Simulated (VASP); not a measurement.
# SrCa3 (I4/mmm) in VASP: a series of runs, part 2 of 2

VASP 6.6.1. Earlier steps stand in the parts before.

## (3) Single point, BLYP

Contents of INCAR:

```
SYSTEM = SrCa3
  PREC = Accurate
  ENCUT = 520
  EDIFF = 1E-7
  ISMEAR = -1
  SIGMA = 0.15
  LREAL = .FALSE.
  LASPH = .TRUE.
  NELM = 80
  ALGO = Normal
  ISIF = 2
  LWAVE = .FALSE.
  LCHARG = .FALSE.
  GGA = B5
  ALDAX = 1.0
  AGGAX = 1.0
  AGGAC = 1.0
  ALDAC = 0.0
  NBANDS = 28
```

Contents of KPOINTS:

```
regular mesh
0
G
  5 5 5
  0 0 0
```

Contents of POSCAR:

```
SrCa3
1.0
   -2.8660275700      2.8660275700      5.6639568900
    2.8660275700     -2.8660275700      5.6639568900
    2.8660275700      2.8660275700     -5.6639568900
Sr Ca
1 3
Direct
    0.0000000000      0.0000000000      0.0000000000
    0.7500000000      0.2500000000      0.5000000000
    0.2500000000      0.7500000000      0.5000000000
    0.5000000000      0.5000000000      0.0000000000
```

Potentials or basis: VASP PAW PBE potentials, release 64 (Sr_sv, Ca_sv).

On the command line:

```
cat potpaw_PBE.64/Sr_sv/POTCAR potpaw_PBE.64/Ca_sv/POTCAR > POTCAR
mpirun -np 1 vasp_std > vasp.out
```

OUTCAR:

```text
SYSTEM = SrCa3
   PREC = Accurate
   ENCUT = 520
   EDIFF = 1E-7
   ISMEAR = -1
   LREAL = .FALSE.
   LASPH = .TRUE.
   NELM = 80
   ISIF = 2
   GGA = B5

 ion  position               nearest neighbor table
   1  0.000  0.000  0.000-   2 4.03   3 4.03   2 4.03   3 4.03   2 4.03   3 4.03   2 4.03   3 4.03
                             4 4.05   4 4.05   4 4.05   4 4.05
   2  0.750  0.250  0.500-   1 4.03   1 4.03   1 4.03   1 4.03
   3  0.250  0.750  0.500-   1 4.03   1 4.03   1 4.03   1 4.03
   4  0.500  0.500  0.000-   1 4.05   1 4.05   1 4.05   1 4.05

  LATTYP: Found a body centered tetragonal cell.
 ALAT       =     5.7320551400
 C/A-ratio  =     1.9762394993

  Lattice vectors:

 A1 = (  -2.8660275700,   2.8660275700,   5.6639568900)
 A2 = (   2.8660275700,  -2.8660275700,   5.6639568900)
 A3 = (   2.8660275700,   2.8660275700,  -5.6639568900)

Analysis of symmetry for initial positions (statically):
=====================================================================
 Subroutine PRICEL returns:
 Original cell was already a primitive cell.

 Routine SETGRP: Setting up the symmetry group for a
 body centered tetragonal supercell.

 Subroutine GETGRP returns: Found 16 space group operations
 (whereof 16 operations were pure point group operations)
 out of a pool of 16 trial point group operations.

The static configuration has the point symmetry D_4h.

Analysis of symmetry for dynamics (positions and initial velocities):
=====================================================================
 Subroutine PRICEL returns:
 Original cell was already a primitive cell.

 Routine SETGRP: Setting up the symmetry group for a
 body centered tetragonal supercell.

 Subroutine GETGRP returns: Found 16 space group operations
 (whereof 16 operations were pure point group operations)
[... 113 lines left out ...]
   EFERMI =   0.00;   METHOD = LEGACY
   ISMEAR =    -1;   SIGMA  =   0.15  broadening in eV -4-tet -1-fermi 0-gaus
   EFERMI_NEDOS =   21; number of points for ismear=-14 and -15
   IALGO  =     38    algorithm
   IMIX   =      4    mixing-type and parameters
     AMIX     =   0.40;   BMIX     =  1.00
     AMIX_MAG =   1.60;   BMIX_MAG =  1.00
  volume/ion in A,a.u.               =      46.52       313.96
  Fermi-wavevector in a.u.,A,eV,Ry     =   0.980651  1.853162 13.084410  0.961677
  Thomas-Fermi vector in A             =   2.111598
   LORBIT       =      0    0 simple, 1 ext, 2 COOP (PROOUT), +10 PAW based schemes
   GGA     = B5    functional components
   LHFCALC =     F    Hartree Fock is set to
   AEXX    =    0.0000 exact exchange contribution
   IVDW    =     0    specifies the selected vdW correction
   LEPSILON=     F    determine dielectric tensor
   LRPA    =     F    only Hartree local field effects (RPA)
 non-spin polarized calculation
  energy-cutoff  :      520.00
  volume of cell :      186.10
 maximum number of plane-waves:      5041
 NGX is ok and might be reduce to    54
   NGX = 25   NGY = 25   NGZ = 25

 number of electron      40.0000001 magnetization

 Free energy of the ion-electron system (eV)
  ---------------------------------------------------
  ext. energy  EPLUGINS =         0.00000000
  ---------------------------------------------------
  free energy    TOTEN  =        -4.79809777 eV

  energy without entropy =       -4.41007130  energy(sigma->0) =       -4.60408453

 E-fermi :   2.1718     XC(G=0):  -7.1114

 val. band max:        2.1622404311   @ k =  -0.2000  -0.2000   0.2000
 cond. band min:       2.1947386951   @ k =  -0.2000   0.2000   0.0000
 fundamental gap:      0.0324982640
 Fermi energy:         2.1718032881

 k-point     1 :       0.0000    0.0000    0.0000
  band No.  band energies     occupation
      1     -39.9935      2.00000
      2     -39.9872      2.00000
      3     -39.9697      2.00000
      4     -34.2449      2.00000
      5     -21.1203      2.00000
      6     -21.1138      2.00000
[... 547 lines left out ...]
     27       3.8854      0.00002
     28       4.5693      0.00000

------------------------ aborting loop because EDIFF is reached ----------------------------------------

  FORCE on cell =-STRESS in cart. coord.  units (eV):
  Direction    XX          YY          ZZ          XY          YZ          ZX
  --------------------------------------------------------------------------------------
  -------------------------------------------------------------------------------------
  Total       -0.1485256     -0.1485256     -0.1898108      0.0000000      0.0000000      0.0000000
  in kB       -1.2787075     -1.2787075     -1.6341456      0.0000000      0.0000000      0.0000000
  external PRESSURE =      -1.3971869 kB  Pullay stress =       0.0000000 kB

 VOLUME and BASIS-vectors are now :
 -----------------------------------------------------------------------------
  energy-cutoff  :      520.00
  volume of cell :      186.10
      direct lattice vectors                 reciprocal lattice vectors
    -2.866027570  2.866027570  5.663956890     0.000000000  0.174457498  0.088277508
     2.866027570 -2.866027570  5.663956890     0.174457498  0.000000000  0.088277508
     2.866027570  2.866027570 -5.663956890     0.174457498  0.174457498  0.000000000

 POSITION                                       TOTAL-FORCE (eV/Angst)
 -----------------------------------------------------------------------------------
      0.00000      0.00000      0.00000         0.000000     -0.000000     -0.000000
      0.00000      2.86603      2.83198        -0.000000      0.000000     -0.000000
      2.86603      0.00000      2.83198        -0.000000     -0.000000      0.000000
      0.00000      0.00000      5.66396         0.000000     -0.000000     -0.000000
 -----------------------------------------------------------------------------------
    total drift:                                0.000000      0.000000      0.000000

  FREE ENERGIE OF THE ION-ELECTRON SYSTEM (eV)
  ---------------------------------------------------
  free  energy   TOTEN  =        -4.7980977662 eV

  energy  without entropy=       -4.4100712958  energy(sigma->0) =       -4.60408453
```

OSZICAR:

```text
N       E                     dE             d eps       ncg     rms          rms(c)
DAV:   1     0.366304796315E+03    0.36630E+03   -0.19284E+04  1040   0.128E+03
DAV:   2     0.206247216077E+02   -0.34568E+03   -0.34129E+03  1068   0.367E+02
DAV:   3    -0.239327745833E+01   -0.23018E+02   -0.22652E+02  1672   0.686E+01
DAV:   4    -0.471504118946E+01   -0.23218E+01   -0.23016E+01  1592   0.185E+01
DAV:   5    -0.481820161417E+01   -0.10316E+00   -0.10291E+00  1472   0.340E+00    0.119E+01
DAV:   6    -0.478794375842E+01    0.30258E-01   -0.14234E-01  1304   0.212E+00    0.733E+00
DAV:   7    -0.479858707436E+01   -0.10643E-01   -0.12973E-01  1456   0.220E+00    0.303E-01
DAV:   8    -0.479714302800E+01    0.14440E-02   -0.16007E-02  1276   0.724E-01    0.117E-01
DAV:   9    -0.479787295962E+01   -0.72993E-03   -0.19712E-03  1512   0.182E-01    0.589E-02
DAV:  10    -0.479799973714E+01   -0.12678E-03   -0.23864E-04  1292   0.866E-02    0.270E-02
DAV:  11    -0.479809741500E+01   -0.97678E-04   -0.24193E-04  1296   0.488E-02    0.107E-02
DAV:  12    -0.479809741881E+01   -0.38053E-08   -0.78186E-06  1380   0.126E-02    0.526E-03
DAV:  13    -0.479809779863E+01   -0.37982E-06   -0.21230E-06  1288   0.675E-03    0.210E-03
DAV:  14    -0.479809776616E+01    0.32469E-07   -0.40163E-07   996   0.258E-03
   1 F= -.47980978E+01 E0= -.46040845E+01  d E =-.388026E+00
```

Run time: 6.2 min. Hardware: 1 thread of Intel Xeon 8481C, shared host; peak memory 0.43 GiB.

What came out:

```
Free energy            : -4.7981 eV
Pressure               : -0.1 GPa
Band gap on the k mesh : zero (bands 20 and 21 overlap by 0.31 eV)
```

Levels at points of the mesh, in eV from the Fermi level:
| k point | band 17 | band 18 | band 19 | band 20 | band 21 | band 22 | band 23 | band 24 |
| --- | --- | --- | --- | --- | --- | --- | --- | --- |
| (0.00, 0.00, 0.00) | -3.81 | -0.48 | 0.06 | 0.27 | 0.43 | 0.53 | 0.53 | 0.75 |

Caveat: the PAW data sets were made with another functional, which shifts forces and pressure a little.

## (4) Single point, LDA

Contents of INCAR:

```
ALGO = Normal
EDIFF = 1E-7
ENCUT = 520
ISIF = 2
ISMEAR = -1
LASPH = True
LCHARG = False
LREAL = False
LWAVE = False
NBANDS = 28
NELM = 80
PREC = Accurate
SIGMA = 0.15
```

Contents of KPOINTS:

```
k-points
0
Gamma
  5 5 5
```

POSCAR is that of step 3.

Potentials or basis: VASP PAW LDA potentials, release 64 (Sr_sv, Ca_sv).

On the command line:

```
cat potpaw_LDA.64/Sr_sv/POTCAR potpaw_LDA.64/Ca_sv/POTCAR > POTCAR
mpirun -np 1 vasp_std > vasp.out
```

It took 3.9 min on 1 thread of Intel Xeon 8481C, shared host; peak memory 0.34 GiB.

It converged, with:

| Item | Value |
| --- | --- |
| Free energy | -8.5033 eV |
| Pressure | -1.9 GPa |
| Band gap on the k mesh | zero (bands 20 and 21 overlap by 0.36 eV) |

Levels at points of the mesh, in eV from the Fermi level:
```
           k point  band 18  band 19  band 20  band 21  band 22  band 23
(0.00, 0.00, 0.00)    -0.47     0.09     0.28     0.47     0.54     0.54
```

## (5) The runs side by side

| level | potentials or basis | gap on the mesh (eV) | pressure (GPa) |
| --- | --- | --- | --- |
| PBEsol | VASP PAW PBE potentials, release 64 (Sr_sv, Ca_sv) | none | -1.0 |
| BLYP | VASP PAW PBE potentials, release 64 (Sr_sv, Ca_sv) | none | -0.1 |
| LDA | VASP PAW LDA potentials, release 64 (Sr_sv, Ca_sv) | none | -1.9 |

Alike in all rows: task single point; no spin polarisation; cell as given; k mesh 5 × 5 × 5; cutoff (eV) 520; smearing fermi-dirac 0.15 eV.

Caveats: the PAW data sets were made with another functional, which shifts forces and pressure a little (at least some runs).

Absolute energies hang on the potentials; compare differences alone.

The gap in the log of VASP goes by the Fermi energy; the results here count the filled bands.